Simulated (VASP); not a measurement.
# NaGa3 (Pm-3m) in VASP: single point with r2SCAN

Aim: the single point of NaGa3 with r2SCAN.

All numbers are computed with VASP 6.6.1; they aren't measurements. Logs are shortened: lines on timing, memory, paths and dates and some standing lists are left out, and cuts for length are marked.

**1. The cell of the first run**

Symmetry: Pm-3m, No. 221, cubic system. The conventional cell has a = 4.207 Å, b = 4.207 Å, c = 4.207 Å, α = 90.00°, β = 90.00°, γ = 90.00°. Within 3.9 Å of Na (site symmetry m-3m) lie 12 Ga at 2.98 Å. Within 3.9 Å of Ga (site symmetry 4/mmm) lie 4 Na at 2.98 Å and 8 Ga at 2.98 Å.

**2. Single point, r2SCAN**

Input file POSCAR:

```
NaGa3
1.0
    4.2074948919      0.0000000000      0.0000000000
    0.0000000000      4.2074948919      0.0000000000
    0.0000000000      0.0000000000      4.2074948919
Na Ga
1 3
Direct
    0.0000000000      0.0000000000      0.0000000000
    0.5000000000      0.0000000000      0.5000000000
    0.0000000000      0.5000000000      0.5000000000
    0.5000000000      0.5000000000      0.0000000000
```

Input file INCAR.step1:

```
  ALGO = Normal
  EDIFF = 1E-4
  ENCUT = 520
  GGA = PE
  ISMEAR = 0
  LASPH = True
  LCHARG = False
  LREAL = False
  LWAVE = True
  NBANDS = 31
  NELM = 100
  PREC = Accurate
  SIGMA = 0.1
```

Input file INCAR.step2:

```
  ALGO = Normal
  EDIFF = 1E-6
  ENCUT = 520
  ISIF = 2
  ISMEAR = 0
  ISTART = 1
  LASPH = True
  LCHARG = False
  LMIXTAU = True
  LREAL = False
  LWAVE = False
  METAGGA = R2SCAN
  NBANDS = 31
  NELM = 100
  PREC = Accurate
  SIGMA = 0.1
```

Input file KPOINTS:

```
k-points
0
Gamma
  8 8 8
```

Potentials or basis: VASP PAW PBE potentials, release 64 (Na_pv, Ga_d).

Run with:

```
$ cat potpaw_PBE.64/Na_pv/POTCAR potpaw_PBE.64/Ga_d/POTCAR > POTCAR
$ cp INCAR.step1 INCAR
$ mpirun -np 1 vasp_std > vasp.out
$ cp INCAR.step2 INCAR
$ mpirun -np 1 vasp_std > vasp.out
```

OUTCAR:

```text
EDIFF = 1E-6
   ENCUT = 520
   ISIF = 2
   ISMEAR = 0
   ISTART = 1
   LASPH = True
   LREAL = False
   METAGGA = R2SCAN
   NELM = 100
   PREC = Accurate

 ion  position               nearest neighbor table
   1  0.000  0.000  0.000-
   2  0.500  0.000  0.500-
   3  0.000  0.500  0.500-
   4  0.500  0.500  0.000-

  LATTYP: Found a simple cubic cell.
 ALAT       =     4.2074948919

  Lattice vectors:

 A1 = (   4.2074948919,   0.0000000000,   0.0000000000)
 A2 = (   0.0000000000,   4.2074948919,   0.0000000000)
 A3 = (   0.0000000000,   0.0000000000,   4.2074948919)

Analysis of symmetry for initial positions (statically):
=====================================================================
 Subroutine PRICEL returns:
 Original cell was already a primitive cell.

 Routine SETGRP: Setting up the symmetry group for a
 simple cubic supercell.

 Subroutine GETGRP returns: Found 48 space group operations
 (whereof 48 operations were pure point group operations)
 out of a pool of 48 trial point group operations.

The static configuration has the point symmetry O_h .

Analysis of symmetry for dynamics (positions and initial velocities):
=====================================================================
 Subroutine PRICEL returns:
 Original cell was already a primitive cell.

 Routine SETGRP: Setting up the symmetry group for a
 simple cubic supercell.

 Subroutine GETGRP returns: Found 48 space group operations
 (whereof 48 operations were pure point group operations)
 out of a pool of 48 trial point group operations.

The dynamic configuration has the point symmetry O_h .

 Subroutine INISYM returns: Found 48 space group operations
 (whereof 48 operations are pure point group operations),
 and found     1 'primitive' translations

----------------------------------------------------------------------------------------

                                     Primitive cell

  volume of cell :      74.4853

  direct lattice vectors                    reciprocal lattice vectors
     4.207494892  0.000000000  0.000000000     0.237671114  0.000000000  0.000000000
     0.000000000  4.207494892  0.000000000     0.000000000  0.237671114  0.000000000
     0.000000000  0.000000000  4.207494892     0.000000000  0.000000000  0.237671114

  length of vectors
     4.207494892  4.207494892  4.207494892     0.237671114  0.237671114  0.237671114

  position of ions in fractional coordinates (direct lattice)
     0.000000000  0.000000000  0.000000000
     0.500000000  0.000000000  0.500000000
     0.000000000  0.500000000  0.500000000
     0.500000000  0.500000000  0.000000000

  ion indices of the primitive-cell ions
   primitive index   ion index
                 1           1
                 2           2
                 3           3
                 4           4

----------------------------------------------------------------------------------------

 KPOINTS: k-points

Automatic generation of k-mesh.
 Grid dimensions read from file:
 generate k-points for:    8    8    8

 Generating k-lattice:

  Cartesian coordinates                     Fractional coordinates (reciprocal lattice)
     0.029708889  0.000000000  0.000000000     0.125000000  0.000000000  0.000000000
     0.000000000  0.029708889  0.000000000     0.000000000  0.125000000  0.000000000
     0.000000000  0.000000000  0.029708889     0.000000000  0.000000000  0.125000000

  Length of vectors
     0.029708889  0.029708889  0.029708889

  Shift w.r.t. Gamma in fractional coordinates (k-lattice)
     0.000000000  0.000000000  0.000000000

 Subroutine IBZKPT returns following result:
 ===========================================

 Found     35 irreducible k-points:

 Following reciprocal coordinates:
            Coordinates               Weight
  0.000000  0.000000  0.000000      1.000000
  0.125000  0.000000  0.000000      6.000000
  0.250000  0.000000  0.000000      6.000000
  0.375000  0.000000  0.000000      6.000000
  0.500000  0.000000  0.000000      3.000000
  0.125000  0.125000  0.000000     12.000000
[... 16 lines left out ...]
  0.375000  0.375000  0.125000     24.000000
  0.500000  0.375000  0.125000     24.000000
 [... further k-points ...]
   k-points           NKPTS =     35   k-points in BZ     NKDIM =     35   number of bands    NBANDS=     31
   number of dos      NEDOS =    301   number of ions     NIONS =      4
   total plane-waves  NPLWV =  32768
   dimension x,y,z NGX =    32 NGY =   32 NGZ =   32
   dimension x,y,z NGXF=    64 NGYF=   64 NGZF=   64
   ions per type =               1   3
   NGX,Y,Z   is equivalent  to a cutoff of  12.64, 12.64, 12.64 a.u.
   NGXF,Y,Z  is equivalent  to a cutoff of  25.29, 25.29, 25.29 a.u.
 SYSTEM =  unknown system
   PREC   = accura    normal or accurate (medium, high low for compatibility)
   ISTART =      1    job   : 0-new  1-cont  2-samecut
   ICHARG =      0    charge: 1-file 2-atom 10-const
   ISPIN  =      1    spin polarized calculation?
   LNONCOLLINEAR =      F non collinear calculations
   LSORBIT =      F    spin-orbit coupling
   LASPH  =      T    aspherical Exc in radial PAW
   ENCUT  =  520.0 eV  38.22 Ry    6.18 a.u.   7.82  7.82  7.82*2*pi/ulx,y,z
   NELM   =    100;   NELMIN=  2; NELMDL=  0     # of ELM steps
   EDIFF  = 0.1E-05   stopping-criterion for ELM
   LREAL  =      F    real-space projection
   EDIFFG = 0.1E-04   stopping-criterion for IOM
   NSW    =      0    number of steps for IOM
   IBRION =     -1    ionic relax: 0-MD 1-quasi-New 2-CG
   NFREE  =      0    steps in history (QN), initial steepest desc. (CG)
   ISIF   =      2    stress and relaxation
   ISYM   =      2    0-nonsym 1-usesym 2-fastsym
   POTIM  = 0.5000    time-step for ionic-motion
   TEBEG  =    0.0;   TEEND  =   0.0 temperature during run
   PSTRESS=    0.0 pullay stress
   NELECT =      46.0000    total number of electrons
   NUPDOWN=      -1.0000    fix difference up-down
   EMIN   =  10.00;   EMAX   =-10.00  energy-range for DOS
   EFERMI =   0.00;   METHOD = LEGACY
   ISMEAR =     0;   SIGMA  =   0.10  broadening in eV -4-tet -1-fermi 0-gaus
   EFERMI_NEDOS =   21; number of points for ismear=-14 and -15
   IALGO  =     38    algorithm
   IMIX   =      4    mixing-type and parameters
     AMIX     =   0.40;   BMIX     =  1.00
     AMIX_MAG =   1.60;   BMIX_MAG =  1.00
  volume/ion in A,a.u.               =      18.62       125.66
  Fermi-wavevector in a.u.,A,eV,Ry     =   1.394132  2.634527 26.444332  1.943604
  Thomas-Fermi vector in A             =   2.517711
   LORBIT       =      0    0 simple, 1 ext, 2 COOP (PROOUT), +10 PAW based schemes
   METAGGA = R2SCAN    functional components
   LHFCALC =     F    Hartree Fock is set to
   AEXX    =    0.0000 exact exchange contribution
   IVDW    =     0    specifies the selected vdW correction
   LEPSILON=     F    determine dielectric tensor
   LRPA    =     F    only Hartree local field effects (RPA)
 non-spin polarized calculation
 Gauss-broadening in eV      SIGMA  =   0.10
  energy-cutoff  :      520.00
  volume of cell :       74.49
 maximum number of plane-waves:      2022
 NGX is ok and might be reduce to    32
   NGX = 15   NGY = 15   NGZ = 15

 number of electron      45.9999979 magnetization

 Free energy of the ion-electron system (eV)
  ---------------------------------------------------
  ext. energy  EPLUGINS =         0.00000000
  ---------------------------------------------------
  free energy    TOTEN  =       -37.86262206 eV

  energy without entropy =      -37.85340338  energy(sigma->0) =      -37.85801272

 E-fermi :   4.6861     XC(G=0): -11.4635

 val. band max:        4.6613835464   @ k =   0.5000   0.1250   0.0000
 cond. band min:       4.7012124389   @ k =   0.5000   0.3750   0.2500
 fundamental gap:      0.0398288925
 Fermi energy:         4.6860942216

 k-point     1 :       0.0000    0.0000    0.0000
  band No.  band energies     occupation
      1     -20.4257      2.00000
      2     -20.4257      2.00000
      3     -20.4257      2.00000
      4     -10.8516      2.00000
      5     -10.8516      2.00000
      6     -10.8516      2.00000
[... 23 lines left out ...]
     30      12.9875      0.00000
     31      12.9875      0.00000

 k-point     2 :       0.1250    0.0000    0.0000
  band No.  band energies     occupation
      1     -20.4273      2.00000
      2     -20.4257      2.00000
      3     -20.4257      2.00000
      4     -10.8486      2.00000
      5     -10.8395      2.00000
      6     -10.8395      2.00000
[... 23 lines left out ...]
     30      12.3389      0.00000
     31      12.3389      0.00000

 k-point     3 :       0.2500    0.0000    0.0000
  band No.  band energies     occupation
      1     -20.4311      2.00000
      2     -20.4256      2.00000
      3     -20.4256      2.00000
      4     -10.8411      2.00000
      5     -10.8046      2.00000
      6     -10.8046      2.00000
[... 23 lines left out ...]
     30      12.2435      0.00000
     31      12.2435      0.00000

 k-point     4 :       0.3750    0.0000    0.0000
  band No.  band energies     occupation
      1     -20.4348      2.00000
      2     -20.4255      2.00000
      3     -20.4255      2.00000
      4     -10.8329      2.00000
      5     -10.7735      2.00000
      6     -10.7528      2.00000
[... 23 lines left out ...]
     30      12.4155      0.00000
     31      12.7674      0.00000

 k-point     5 :       0.5000    0.0000    0.0000
  band No.  band energies     occupation
      1     -20.4364      2.00000
      2     -20.4254      2.00000
      3     -20.4254      2.00000
      4     -10.8293      2.00000
      5     -10.7632      2.00000
      6     -10.7254      2.00000
[... 23 lines left out ...]
     30      12.5215      0.00000
     31      15.4331      0.00000
[... 542 lines left out ...]
     30      12.2470      0.00000
     31      12.5445      0.00000

 k-point    22 :       0.5000    0.2500    0.1250
  band No.  band energies     occupation
      1     -20.4351      2.00000
      2     -20.4298      2.00000
      3     -20.4264      2.00000
      4     -10.7911      2.00000
      5     -10.7523      2.00000
      6     -10.7422      2.00000
[... 23 lines left out ...]
     30      11.8662      0.00000
     31      12.2204      0.00000

 k-point    23 :       0.3750    0.3750    0.1250
  band No.  band energies     occupation
      1     -20.4333      2.00000
      2     -20.4329      2.00000
      3     -20.4263      2.00000
      4     -10.7795      2.00000
      5     -10.7620      2.00000
      6     -10.7379      2.00000
[... 23 lines left out ...]
     30      12.0643      0.00000
     31      14.0684      0.00000

 k-point    24 :       0.5000    0.3750    0.1250
  band No.  band energies     occupation
      1     -20.4345      2.00000
      2     -20.4329      2.00000
      3     -20.4262      2.00000
      4     -10.7628      2.00000
      5     -10.7551      2.00000
      6     -10.7522      2.00000
[... 23 lines left out ...]
     30      13.2523      0.00000
     31      13.7402      0.00000

 [... further k-points ...]

------------------------ aborting loop because EDIFF is reached ----------------------------------------

  FORCE on cell =-STRESS in cart. coord.  units (eV):
  Direction    XX          YY          ZZ          XY          YZ          ZX
  --------------------------------------------------------------------------------------
  -------------------------------------------------------------------------------------
  Total       -0.0137080     -0.0137080     -0.0137080      0.0000000      0.0000000     -0.0000000
  in kB       -0.2948591     -0.2948591     -0.2948591      0.0000000      0.0000000     -0.0000000
  external PRESSURE =      -0.2948591 kB  Pullay stress =       0.0000000 kB

 VOLUME and BASIS-vectors are now :
 -----------------------------------------------------------------------------
  energy-cutoff  :      520.00
  volume of cell :       74.49
      direct lattice vectors                 reciprocal lattice vectors
     4.207494892  0.000000000  0.000000000     0.237671114  0.000000000  0.000000000
     0.000000000  4.207494892  0.000000000     0.000000000  0.237671114  0.000000000
     0.000000000  0.000000000  4.207494892     0.000000000  0.000000000  0.237671114

 POSITION                                       TOTAL-FORCE (eV/Angst)
 -----------------------------------------------------------------------------------
      0.00000      0.00000      0.00000         0.000000      0.000000      0.000000
      2.10375      0.00000      2.10375         0.000000      0.000000      0.000000
      0.00000      2.10375      2.10375         0.000000      0.000000      0.000000
      2.10375      2.10375      0.00000         0.000000      0.000000      0.000000
 -----------------------------------------------------------------------------------
    total drift:                                0.000000     -0.000000     -0.000000

  FREE ENERGIE OF THE ION-ELECTRON SYSTEM (eV)
  ---------------------------------------------------
  free  energy   TOTEN  =       -37.8626220640 eV

  energy  without entropy=      -37.8534033772  energy(sigma->0) =      -37.85801272
```

It took 2.3 min on 1 thread of AMD EPYC 9R14 (Zen 4), shared host; peak memory 0.19 GiB.

Results:

- Free energy: -37.8626 eV
- Pressure: 0.0 GPa
- Band gap on the k mesh: zero (band 23 reaches 6.89 eV, above the bottom of band 24 at 1.91 eV)

Caveat: the PAW data sets were made with another functional, which shifts forces and pressure a little.
